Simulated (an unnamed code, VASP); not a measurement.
# Cross-check of ZrS2 between VASP and the unnamed code, part 2 of 2

Aim: how closely do two programs agree when they are given the same cell, functional and k mesh? The cell is taken from a series of VASP runs on this material, whose earlier steps may have relaxed, scaled or displaced it; both programs get it as it stands.

VASP 6.6.1 and the unnamed code.

So far. Step 4 (Side by side): The walks stopped with 0.00 GPa left in the unnamed code and 0.00 GPa in VASP; each walk ends within a tolerance, so the volume difference is uncertain by about these residues over the bulk modulus, most in soft cells.

**5. VASP: relaxation of cell and atoms, PBE**

Level of this step: PBE; plane waves and PAW (Zr_sv, S) (VASP).

The relaxed volume is the usual yardstick between codes: its relative difference is about their pressure difference at one cell divided by the bulk modulus. The cell compared in this pair holds 77.43 Å³, against 63.22 Å³ for the pair before.

Contents of INCAR:

```
SYSTEM = ZrS2
PREC = Accurate
ENCUT = 450
EDIFF = 1E-07
NELM = 100
ISMEAR = 0
SIGMA = 0.03
LREAL = .FALSE.
ALGO = Normal
GGA = PE
NBANDS = 18
LORBIT = 11
LWAVE = .FALSE.
LCHARG = .FALSE.
KPAR = 2
IBRION = 2
NSW = 50
ISIF = 3
EDIFFG = -0.002
```

Contents of POSCAR:

```
ZrS2
1.0
    3.6843846929      0.0000000000      0.0000000000
   -1.8421923465      3.1907707414      0.0000000000
    0.0000000000      0.0000000000      6.5861384161
Zr S
1 2
Direct
    0.0000000000      0.0000000000      0.0000000000
    0.3333333333      0.6666666667      0.2199977333
    0.6666666667      0.3333333333      0.7800022667
```

Contents of KPOINTS:

```
Automatic mesh
0
Gamma
10 10 6
0 0 0
```

The projector-augmented-wave data sets are Zr_sv and S (PBE family, release 64).

Started as:

```
$ mpirun -np 2 vasp_std
```

Numbers of over 12 decimals in the logs are rounded to 6 here.

Log:

```text
[banner, memory and clock lines left out]
running    2 mpi-ranks, on    1 nodes
[...]
LDA part: xc-table for (Slater+PW92), standard interpolation
 POSCAR, INCAR and KPOINTS ok, starting setup
[...]
entering main loop
       N       E                     dE             d eps       ncg     rms          rms(c)
DAV:   1     0.159016371546E+03    0.15902E+03   -0.10902E+04  2592   0.108E+03
DAV:   2    -0.137600282244E+02   -0.17278E+03   -0.16923E+03  3350   0.269E+02
DAV:   3    -0.233855054859E+02   -0.96255E+01   -0.95886E+01  4432   0.594E+01
DAV:   4    -0.236231633545E+02   -0.23766E+00   -0.23747E+00  3732   0.781E+00
[...]
DAV:  13    -0.214389052593E+02   -0.19817E-05   -0.16909E-06  3734   0.790E-03    0.156E-02
DAV:  14    -0.214389066139E+02   -0.13546E-05   -0.28485E-06  2884   0.117E-02    0.110E-03
DAV:  15    -0.214389066504E+02   -0.36463E-07   -0.11210E-07  2496   0.206E-03
   1 F= -.21438907E+02 E0= -.21438907E+02  d E =-.214389E+02
[... from here on, the cycles between the ionic steps are left out ...]
   2 F= -.21438911E+02 E0= -.21438911E+02  d E =-.457691E-05
   3 F= -.21438914E+02 E0= -.21438914E+02  d E =-.692791E-05
   4 F= -.21438916E+02 E0= -.21438916E+02  d E =-.271989E-05
  10 F= -.21438995E+02 E0= -.21438995E+02  d E =-.773951E-04
  11 F= -.21438986E+02 E0= -.21438986E+02  d E =-.689355E-04
  12 F= -.21439002E+02 E0= -.21439002E+02  d E =-.846986E-04
  13 F= -.21439006E+02 E0= -.21439006E+02  d E =-.338577E-05
  14 F= -.21439006E+02 E0= -.21439006E+02  d E =-.354838E-05
  15 F= -.21439006E+02 E0= -.21439006E+02  d E =-.338821E-05
  16 F= -.21439006E+02 E0= -.21439006E+02  d E =-.338862E-05
  17 F= -.21439004E+02 E0= -.21439004E+02  d E =-.228724E-05
  18 F= -.21439005E+02 E0= -.21439005E+02  d E =-.321632E-05
  19 F= -.21439006E+02 E0= -.21439006E+02  d E =-.344961E-05
  20 F= -.21439006E+02 E0= -.21439006E+02  d E =-.350149E-05
  21 F= -.21439007E+02 E0= -.21439007E+02  d E =-.128512E-05
 trial-energy change:   -0.000001  1 .order   -0.000002   -0.000002   -0.000001
 step:   1.2365(harm=  1.2365)  dis= 0.00001  next Energy=   -21.439007 (dE=-0.180E-05)
 reached required accuracy - stopping structural energy minimisation
```

From OUTCAR (step 5):

```text
  Total       -0.0030479     -0.0030479      0.0027231      0.0000000     -0.0000000     -0.0000000
  in kB       -0.0623950     -0.0623950      0.0557456      0.0000000     -0.0000000     -0.0000000
  external PRESSURE =      -0.0230148 kB  Pullay stress =       0.0000000 kB

 POSITION                                       TOTAL-FORCE (eV/Angst)
 -----------------------------------------------------------------------------------
      0.00000      0.00000      0.00000        -0.000000      0.000000      0.000000
     -0.00000      2.12710      1.44905         0.000000     -0.000000      0.000856
      1.84212      1.06355      5.20885        -0.000000      0.000000     -0.000856
 -----------------------------------------------------------------------------------
    total drift:                               -0.000000     -0.000000     -0.000000

  FREE ENERGIE OF THE ION-ELECTRON SYSTEM (eV)
  ---------------------------------------------------
  free  energy   TOTEN  =       -21.4390069682 eV

  energy  without entropy=      -21.4390069682  energy(sigma->0) =      -21.43900697

[... 2 parts as in an earlier step ...]

[... 2 further parts left out ...]
[key lines of the parts left out:]
E-fermi :   3.2893
```

**6. The unnamed code: relaxation of cell and atoms, PBE**

The same cell, functional, mesh and smearing now go to the unnamed code, which takes its cutoff from its data sets.

The cell is taken from a series of VASP runs on this material, whose earlier steps may have relaxed, scaled or displaced it; both programs get it as it stands.

Contents of input.yaml:

```yaml
crystal:
  lattice:
    - [3.6843846929, 0.0, 0.0]
    - [-1.8421923465, 3.1907707414, 0.0]
    - [0.0, 0.0, 6.5861384161]
  atoms:
    - { symbol: Zr, position: [0.0, 0.0, 0.0] }
    - { symbol: S, position: [0.3333333333, 0.6666666667, 0.2199977333] }
    - { symbol: S, position: [0.6666666667, 0.3333333333, 0.7800022667] }
hamiltonian:
  xc: pbe
  pseudopotentials: { kind: paw }
kpoints:
  mp_grid: { grid: [10, 10, 6] }
scf:
  occupations: { method: gaussian, width: 0.03 }
relax:
  f_tol: 0.01
  max_steps: 60
  cell: { stress_tol: 0.05 }
output:
  forces: true
  stress: true
  write_density: true
  write_potential: true
  elf: true
  volumetric_format: npy
```

Started as:

```
$ dft run input.yaml --threads 4 --pin off --max-ram 9216MiB --backend cpu --events-out ev --progress --plain --runs-dir out
```

Log:

```text
[...]
Crystal: 3 atoms, lattice volume = 77.427 Å³
Basis set: ecut = 420 eV, 1535 PW (Γ), exchange–correlation on 50×50×90 points (8 copies of the dense FFT grid, shifted against one another)
Bands: 16, of which v1, the nominal top of the filled ones, is band 12 counted from 1 (11 counted from 0)
Symmetry: 12 space group operations
[...]
k-points: 72 of 600
[...]
--- Relaxed structure (1 steps of the walk, 1 accepted, 1 SCFs on fresh bases) ---
[...]
cell:  # Å, volume = 77.4268 Å³
    - [3.684385, 2.8867455125901743e-11, 0.0]
    - [-1.842192, 3.190771, 0.0]
    - [0.0, 0.0, 6.5861384161]
  atoms:
    - { symbol: Zr, position: [0.0, 0.0, 0.0] }
    - { symbol: S, position: [0.333333, 0.666667, 0.2199977333] }
    - { symbol: S, position: [0.666667, 0.333333, 0.7800022667] }
[key lines of the parts left out:]
SCF converged after 5 iterations
Free energy (F): -5992.652978 eV
Fermi energy:    5.879699 eV
P = ⅓ Tr σ = 0.0347 GPa (0.347 kbar)
```

The job ended after 3 s (4 threads of Arm Neoverse V2, shared host; peak memory 0.42 GiB).

**7. Side by side**

What differs besides the data sets and the points named for the pairs above, as far as they apply: VASP leaves aspherical gradient terms in its spheres out (LASPH is not set), the unnamed code keeps them. Total energies have different zeros and are not compared.

Compared:

| quantity | unnamed code | VASP | difference |
| --- | --- | --- | --- |
| volume (Å³) | 77.43 | 78.26 | -1.07 % |
| edge a after relaxation, in the typed setting (Å) | 3.684 | 3.684 | +0.01 % |
| edge c after relaxation, in the typed setting (Å) | 6.586 | 6.658 | -1.08 % |

The walks stopped with 0.03 GPa left in the unnamed code and 0.00 GPa in VASP; each walk ends within a tolerance, so the volume difference is uncertain by about these residues over the bulk modulus, most in soft cells.

**8. Outcome**

```yaml
difference_in_edge_c_after_relaxation_in_the_typed_setting_relaxation_of_cell_and_atoms_lda: 0.064 %
difference_in_edge_c_after_relaxation_in_the_typed_setting_relaxation_of_cell_and_atoms_pbe: -1.1 %
```

The difference in edge c after relaxation, in the typed setting is -1.1 % (relaxation of cell and atoms, PBE), within the 1.2 % picked in this series as the mark of a large difference, as far as the stopping tolerances let one tell. Such differences can come from data sets, numerical settings and the points named under the comparisons, not from the functional's error against experiment.

[Lines on the potential files, build, host, timing and source positions are cut from VASP's logs without a mark.]

[Logs are printed without paths, hosts, clocks, repeated set-up lines and the standing remarks that a program may print on its own settings, such as how far it seeks lower states.]

[Hosts, paths, dates, database ids (printed as entryN), source tags and the programs' standing remarks are cut or masked in the printed files.]
